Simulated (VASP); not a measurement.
# SiTe2 (P-3m1) in VASP: further runs

The runs below take SiTe2 through single point, with r2SCAN.

Everything below comes from runs of VASP 6.6.1. Logs are shortened: lines on timing, memory, paths and dates and some standing lists are left out, and cuts for length are marked.

### 1 The cell of the first run

It takes space group P-3m1 (No. 164, trigonal). The conventional cell has a = 3.696 Å, b = 3.696 Å, c = 6.885 Å, α = 90.00°, β = 90.00°, γ = 120.00°. Si (site symmetry -3m) has 6 Te at 2.64 Å within 3.5 Å. Within 3.5 Å of Te (site symmetry 3m) lie 3 Si at 2.64 Å.

### 2 Single point, r2SCAN

POSCAR

```
SiTe2
1.0
    3.6962946564      0.0000000000      0.0000000000
   -1.8481473282      3.2010854941      0.0000000000
    0.0000000000      0.0000000000      6.8850399434
Si Te
1 2
Direct
    0.0000000000      0.0000000000      0.0000000000
    0.3333333333      0.6666666667      0.7734080000
    0.6666666667      0.3333333333      0.2265920000
```

INCAR.step1

```
SYSTEM = SiTe2
ALGO = Normal
EDIFF = 1E-4
ENCUT = 520
GGA = PE
ISMEAR = -1
LASPH = .TRUE.
LCHARG = .FALSE.
LREAL = .FALSE.
LWAVE = .TRUE.
NBANDS = 15
NELM = 80
PREC = Accurate
SIGMA = 0.05
```

INCAR.step2

```
SYSTEM = SiTe2
ALGO = Normal
EDIFF = 1E-6
ENCUT = 520
ISIF = 2
ISMEAR = -1
ISTART = 1
LASPH = .TRUE.
LCHARG = .FALSE.
LMIXTAU = .TRUE.
LREAL = .FALSE.
LWAVE = .FALSE.
METAGGA = R2SCAN
NBANDS = 15
NELM = 80
PREC = Accurate
SIGMA = 0.05
```

KPOINTS

```
k-points
0
G
  6 6 4
  0 0 0
```

Potentials or basis: VASP PAW PBE potentials, release 64 (Si, Te).

The run is started by

```
cat potpaw_PBE.64/Si/POTCAR potpaw_PBE.64/Te/POTCAR > POTCAR
cp INCAR.step1 INCAR
mpirun -np 1 vasp_std > vasp.out
cp INCAR.step2 INCAR
mpirun -np 1 vasp_std > vasp.out
```

OUTCAR:

```text
SYSTEM = SiTe2
   EDIFF = 1E-6
   ENCUT = 520
   ISIF = 2
   ISMEAR = -1
   ISTART = 1
   LASPH = .TRUE.
   LREAL = .FALSE.
   METAGGA = R2SCAN
   NELM = 80
   PREC = Accurate

 ion  position               nearest neighbor table
   1  0.000  0.000  0.000-   2 2.64   3 2.64   3 2.64   2 2.64   3 2.64   2 2.64
   2  0.333  0.667  0.773-   1 2.64   1 2.64   1 2.64
   3  0.667  0.333  0.227-   1 2.64   1 2.64   1 2.64

  LATTYP: Found a hexagonal cell.
 ALAT       =     3.6962946564
 C/A-ratio  =     1.8626869834

  Lattice vectors:

 A1 = (   3.6962946564,   0.0000000000,   0.0000000000)
 A2 = (  -1.8481473282,   3.2010854941,   0.0000000000)
 A3 = (   0.0000000000,   0.0000000000,   6.8850399434)

Analysis of symmetry for initial positions (statically):
=====================================================================
 Subroutine PRICEL returns:
 Original cell was already a primitive cell.

 Routine SETGRP: Setting up the symmetry group for a
 hexagonal supercell.

 Subroutine GETGRP returns: Found 12 space group operations
 (whereof 12 operations were pure point group operations)
 out of a pool of 24 trial point group operations.

The static configuration has the point symmetry D_3d.

Analysis of symmetry for dynamics (positions and initial velocities):
=====================================================================
 Subroutine PRICEL returns:
 Original cell was already a primitive cell.

 Routine SETGRP: Setting up the symmetry group for a
 hexagonal supercell.

 Subroutine GETGRP returns: Found 12 space group operations
 (whereof 12 operations were pure point group operations)
 out of a pool of 24 trial point group operations.

The dynamic configuration has the point symmetry D_3d.

 Subroutine INISYM returns: Found 12 space group operations
 (whereof 12 operations are pure point group operations),
 and found     1 'primitive' translations

----------------------------------------------------------------------------------------

                                     Primitive cell

  volume of cell :      81.4649

  direct lattice vectors                    reciprocal lattice vectors
     3.696294656  0.000000000  0.000000000     0.270541202  0.156197015  0.000000000
    -1.848147328  3.201085494  0.000000000     0.000000000  0.312394031  0.000000000
     0.000000000  0.000000000  6.885039943     0.000000000  0.000000000  0.145242440

  length of vectors
     3.696294656  3.696295022  6.885039943     0.312394062  0.312394031  0.145242440

  position of ions in fractional coordinates (direct lattice)
     0.000000000  0.000000000  0.000000000
     0.333333333  0.666666667  0.773408000
     0.666666667  0.333333333  0.226592000

  ion indices of the primitive-cell ions
   primitive index   ion index
                 1           1
                 2           2
                 3           3

----------------------------------------------------------------------------------------

 KPOINTS: k-points

Automatic generation of k-mesh.
 Grid dimensions read from file:
 generate k-points for:    6    6    4

 Generating k-lattice:

  Cartesian coordinates                     Fractional coordinates (reciprocal lattice)
     0.045090200  0.026032836  0.000000000     0.166666667  0.000000000  0.000000000
     0.000000000  0.052065672  0.000000000     0.000000000  0.166666667  0.000000000
     0.000000000  0.000000000  0.036310610     0.000000000  0.000000000  0.250000000

  Length of vectors
     0.052065677  0.052065672  0.036310610

  Shift w.r.t. Gamma in fractional coordinates (k-lattice)
     0.000000000  0.000000000  0.000000000

 Subroutine IBZKPT returns following result:
 ===========================================

 Found     24 irreducible k-points:

 Following reciprocal coordinates:
            Coordinates               Weight
  0.000000  0.000000  0.000000      1.000000
  0.166667 -0.000000  0.000000      6.000000
  0.333333 -0.000000  0.000000      6.000000
  0.500000  0.000000  0.000000      3.000000
  0.166667  0.166667  0.000000      6.000000
  0.333333  0.166667  0.000000     12.000000
[... 16 lines left out ...]
  0.333333  0.166667  0.500000     12.000000
  0.333333  0.333333  0.500000      2.000000
   k-points           NKPTS =     24   k-points in BZ     NKDIM =     24   number of bands    NBANDS=     15
   number of dos      NEDOS =    301   number of ions     NIONS =      3
   total plane-waves  NPLWV =  42336
   dimension x,y,z NGX =    28 NGY =   28 NGZ =   54
   dimension x,y,z NGXF=    56 NGYF=   56 NGZF=  108
   ions per type =               1   2
   NGX,Y,Z   is equivalent  to a cutoff of  12.59, 12.59, 13.04 a.u.
   NGXF,Y,Z  is equivalent  to a cutoff of  25.19, 25.19, 26.08 a.u.
 SYSTEM =  SiTe2
   PREC   = accura    normal or accurate (medium, high low for compatibility)
   ISTART =      1    job   : 0-new  1-cont  2-samecut
   ICHARG =      0    charge: 1-file 2-atom 10-const
   ISPIN  =      1    spin polarized calculation?
   LNONCOLLINEAR =      F non collinear calculations
   LSORBIT =      F    spin-orbit coupling
   LASPH  =      T    aspherical Exc in radial PAW
   ENCUT  =  520.0 eV  38.22 Ry    6.18 a.u.   6.87  6.87 12.80*2*pi/ulx,y,z
   NELM   =     80;   NELMIN=  2; NELMDL=  0     # of ELM steps
   EDIFF  = 0.1E-05   stopping-criterion for ELM
   LREAL  =      F    real-space projection
   EDIFFG = 0.1E-04   stopping-criterion for IOM
   NSW    =      0    number of steps for IOM
   IBRION =     -1    ionic relax: 0-MD 1-quasi-New 2-CG
   NFREE  =      0    steps in history (QN), initial steepest desc. (CG)
   ISIF   =      2    stress and relaxation
   ISYM   =      2    0-nonsym 1-usesym 2-fastsym
   POTIM  = 0.5000    time-step for ionic-motion
   TEBEG  =    0.0;   TEEND  =   0.0 temperature during run
   PSTRESS=    0.0 pullay stress
   NELECT =      16.0000    total number of electrons
   NUPDOWN=      -1.0000    fix difference up-down
   EMIN   =  10.00;   EMAX   =-10.00  energy-range for DOS
   EFERMI =   0.00;   METHOD = LEGACY
   ISMEAR =    -1;   SIGMA  =   0.05  broadening in eV -4-tet -1-fermi 0-gaus
   EFERMI_NEDOS =   21; number of points for ismear=-14 and -15
   IALGO  =     38    algorithm
   IMIX   =      4    mixing-type and parameters
     AMIX     =   0.40;   BMIX     =  1.00
     AMIX_MAG =   1.60;   BMIX_MAG =  1.00
  volume/ion in A,a.u.               =      27.15       183.25
  Fermi-wavevector in a.u.,A,eV,Ry     =   0.951608  1.798278 12.320860  0.905558
  Thomas-Fermi vector in A             =   2.080094
   LORBIT       =      0    0 simple, 1 ext, 2 COOP (PROOUT), +10 PAW based schemes
   METAGGA = R2SCAN    functional components
   LHFCALC =     F    Hartree Fock is set to
   AEXX    =    0.0000 exact exchange contribution
   IVDW    =     0    specifies the selected vdW correction
   LEPSILON=     F    determine dielectric tensor
   LRPA    =     F    only Hartree local field effects (RPA)
 non-spin polarized calculation
  energy-cutoff  :      520.00
  volume of cell :       81.46
 maximum number of plane-waves:      2216
   NGX = 13   NGY = 13   NGZ = 25

 number of electron      15.9999998 magnetization

 Free energy of the ion-electron system (eV)
  ---------------------------------------------------
  ext. energy  EPLUGINS =         0.00000000
  ---------------------------------------------------
  free energy    TOTEN  =       -59.34224294 eV

  energy without entropy =      -59.32840081  energy(sigma->0) =      -59.33532188

 E-fermi :   6.5041     XC(G=0):  -9.7861

 val. band max:        6.4955627316   @ k =   0.1667  -0.0000   0.2500
 cond. band min:       6.5158909117   @ k =   0.3333  -0.0000   0.2500
 fundamental gap:      0.0203281801
 Fermi energy:         6.5041138333

 k-point     1 :       0.0000    0.0000    0.0000
  band No.  band energies     occupation
      1      -8.3534      2.00000
      2      -5.9234      2.00000
      3      -0.5028      2.00000
      4       5.2812      2.00000
      5       5.6023      2.00000
      6       5.6023      2.00000
      7       6.2418      1.98951
      8       6.2419      1.98951
      9       8.2125      0.00000
     10      10.0980      0.00000
     11      10.0980      0.00000
     12      10.1906      0.00000
     13      11.5214      0.00000
     14      13.3544      0.00000
     15      13.3544      0.00000

 k-point     2 :       0.1667   -0.0000    0.0000
  band No.  band energies     occupation
      1      -7.9656      2.00000
      2      -5.6322      2.00000
      3      -0.3046      2.00000
      4       2.9296      2.00000
      5       4.4685      2.00000
      6       4.5941      2.00000
      7       5.4735      2.00000
      8       6.5817      0.34988
      9       8.4818      0.00000
     10      10.1551      0.00000
     11      10.4903      0.00000
     12      11.4200      0.00000
     13      11.9171      0.00000
     14      12.8140      0.00000
     15      14.1290      0.00000

 k-point     3 :       0.3333   -0.0000    0.0000
  band No.  band energies     occupation
      1      -6.8553      2.00000
      2      -4.9951      2.00000
      3      -0.9677      2.00000
      4       1.1010      2.00000
      5       2.5471      2.00000
      6       3.4228      2.00000
      7       5.2846      2.00000
      8       6.0972      1.99942
      9       6.7474      0.01529
     10      10.1097      0.00000
     11      10.7380      0.00000
     12      11.1008      0.00000
     13      12.0289      0.00000
     14      14.2969      0.00000
     15      15.5296      0.00000
[... 343 lines left out ...]
 k-point    23 :       0.3333    0.1667    0.5000
  band No.  band energies     occupation
      1      -5.8149      2.00000
      2      -4.8360      2.00000
      3      -1.8875      2.00000
      4       0.5823      2.00000
      5       1.9332      2.00000
      6       2.8822      2.00000
      7       4.6648      2.00000
      8       5.2974      2.00000
      9       7.4950      0.00000
     10       9.7747      0.00000
     11      10.6166      0.00000
     12      11.3227      0.00000
     13      12.0996      0.00000
     14      13.6083      0.00000
     15      14.7643      0.00000

 k-point    24 :       0.3333    0.3333    0.5000
  band No.  band energies     occupation
      1      -4.8551      2.00000
      2      -4.8551      2.00000
      3      -2.5969      2.00000
      4       1.1477      2.00000
      5       1.1477      2.00000
      6       1.3426      2.00000
      7       5.1607      2.00000
      8       5.1607      2.00000
      9       7.7736      0.00000
     10      10.2144      0.00000
     11      10.2144      0.00000
     12      10.6588      0.00000
     13      13.9809      0.00000
     14      13.9809      0.00000
     15      14.6967      0.00000

------------------------ aborting loop because EDIFF is reached ----------------------------------------

  FORCE on cell =-STRESS in cart. coord.  units (eV):
  Direction    XX          YY          ZZ          XY          YZ          ZX
  --------------------------------------------------------------------------------------
  -------------------------------------------------------------------------------------
  Total        3.0229955      3.0229962      2.6275529      0.0000000      0.0000000      0.0000000
  in kB       59.4535449     59.4535605     51.6763377      0.0000000      0.0000000      0.0000000
  external PRESSURE =      56.8611477 kB  Pullay stress =       0.0000000 kB

 VOLUME and BASIS-vectors are now :
 -----------------------------------------------------------------------------
  energy-cutoff  :      520.00
  volume of cell :       81.46
      direct lattice vectors                 reciprocal lattice vectors
     3.696294656  0.000000000  0.000000000     0.270541202  0.156197015  0.000000000
    -1.848147328  3.201085494  0.000000000     0.000000000  0.312394031  0.000000000
     0.000000000  0.000000000  6.885039943     0.000000000  0.000000000  0.145242440

 POSITION                                       TOTAL-FORCE (eV/Angst)
 -----------------------------------------------------------------------------------
      0.00000      0.00000      0.00000         0.000000      0.000000      0.000000
     -0.00000      2.13406      5.32494        -0.000000     -0.000000     -0.756544
      1.84815      1.06703      1.56009         0.000000      0.000000      0.756544
 -----------------------------------------------------------------------------------
    total drift:                                0.000000      0.000000      0.000000

  FREE ENERGIE OF THE ION-ELECTRON SYSTEM (eV)
  ---------------------------------------------------
  free  energy   TOTEN  =       -59.3422429428 eV

  energy  without entropy=      -59.3284008089  energy(sigma->0) =      -59.33532188
```

It took 54 s on 1 thread of Intel Xeon 6975P-C (Granite Rapids), shared host; peak memory 0.21 GiB.

Results:

| Item | Value |
| --- | --- |
| Free energy | -59.3422 eV |
| Pressure | 5.7 GPa |
| Largest force | 0.757 eV/Å |
| Band gap on the k mesh | zero (band 8 reaches 6.58 eV, above the bottom of band 9 at 5.85 eV) |

Forces on the atoms (eV/Å):
```
Si   0.000  0.000  0.000
Te   0.000  0.000 -0.757
Te   0.000  0.000  0.757
```

Levels at points of the mesh, in eV from the Fermi level:
```
           k point  band 5  band 6  band 7  band 8  band 9  band 10  band 11  band 12
(0.00, 0.00, 0.00)   -0.90   -0.90   -0.26   -0.26    1.71     3.59     3.59     3.69
(0.50, 0.00, 0.00)   -3.77   -3.45   -2.09   -0.69   -0.22     3.15     4.08     4.62
(0.00, 0.00, 0.50)   -0.92   -0.92   -0.20   -0.20    2.36     3.43     3.43     3.58
(0.50, 0.00, 0.50)   -3.40   -3.06   -1.58   -0.88   -0.66     2.74     3.56     4.40
```

Caveat: the PAW data sets were made with another functional, which shifts forces and pressure a little; spin-orbit coupling is left out, which moves the levels of the heavy elements.

### 3 Single point, r2SCAN

This run uses another cell than the first one, of 27.94 Å³/atom, 1.029 times its volume.

POSCAR

```
SiTe2
1.0
    3.7316680464      0.0000000000      0.0000000000
   -1.8658340232      3.2317197525      0.0000000000
    0.0000000000      0.0000000000      6.9509294967
Si Te
1 2
Direct
    0.0000000000      0.0000000000      0.0000000000
    0.3333333333      0.6666666667      0.7734080000
    0.6666666667      0.3333333333      0.2265920000
```

INCAR.step1

```
PREC = Accurate
ENCUT = 520
ISMEAR = -1
SIGMA = 0.05
LREAL = False
LASPH = True
NELM = 60
NBANDS = 15
GGA = PE
ALGO = Normal
EDIFF = 1E-4
LWAVE = True
LCHARG = False
```

INCAR.step2

```
PREC = Accurate
ENCUT = 520
EDIFF = 1E-6
ISMEAR = -1
SIGMA = 0.05
LREAL = False
LASPH = True
NELM = 60
ALGO = Normal
ISIF = 2
LWAVE = False
LCHARG = False
METAGGA = R2SCAN
LMIXTAU = True
NBANDS = 15
ISTART = 1
```

KPOINTS

```
regular mesh
0
Gamma
  6 6 4
```

Potentials or basis: VASP PAW PBE potentials, release 64 (Si, Te).

The run is started by

```
cat potpaw_PBE.64/Si/POTCAR potpaw_PBE.64/Te/POTCAR > POTCAR
cp INCAR.step1 INCAR
mpirun -np 1 vasp_std > vasp.out
cp INCAR.step2 INCAR
mpirun -np 1 vasp_std > vasp.out
```

Run time: 55 s. Hardware: 1 thread of Intel Xeon 6975P-C (Granite Rapids), shared host; peak memory 0.21 GiB.

It converged, with:

```
Free energy            : -59.4098 eV
Pressure               : 3.5 GPa
Largest force          : 0.470 eV/Å
Band gap on the k mesh : zero (band 8 reaches 6.21 eV, above the bottom of band 9 at 5.50 eV)
```

Forces in eV/Å, atoms in the order of the input:
```
Si   0.000  0.000  0.000
Te   0.000  0.000 -0.470
Te   0.000  0.000  0.470
```

Stress tensor (GPa, compression positive):
```
3.70 0.00 0.00
0.00 3.70 0.00
0.00 0.00 3.15
```

Levels at points of the mesh, in eV from the Fermi level:
| k point | band 4 | band 5 | band 6 | band 7 | band 8 | band 9 | band 10 | band 11 | band 12 | band 13 |
| --- | --- | --- | --- | --- | --- | --- | --- | --- | --- | --- |
| (0.00, 0.00, 0.00) | -1.20 | -0.87 | -0.87 | -0.24 | -0.24 | 1.53 | 3.53 | 3.53 | 3.60 | 5.09 |
| (0.50, 0.00, 0.00) | -5.96 | -3.65 | -3.34 | -2.00 | -0.66 | -0.19 | 3.13 | 4.13 | 4.55 | 5.84 |
| (0.00, 0.00, 0.50) | -2.96 | -0.89 | -0.89 | -0.19 | -0.19 | 2.22 | 3.37 | 3.37 | 3.48 | 6.76 |
| (0.50, 0.00, 0.50) | -6.16 | -3.28 | -2.99 | -1.51 | -0.84 | -0.64 | 2.78 | 3.67 | 4.37 | 5.12 |

Caveat: the PAW data sets were made with another functional, which shifts forces and pressure a little; spin-orbit coupling is left out, which moves the levels of the heavy elements.
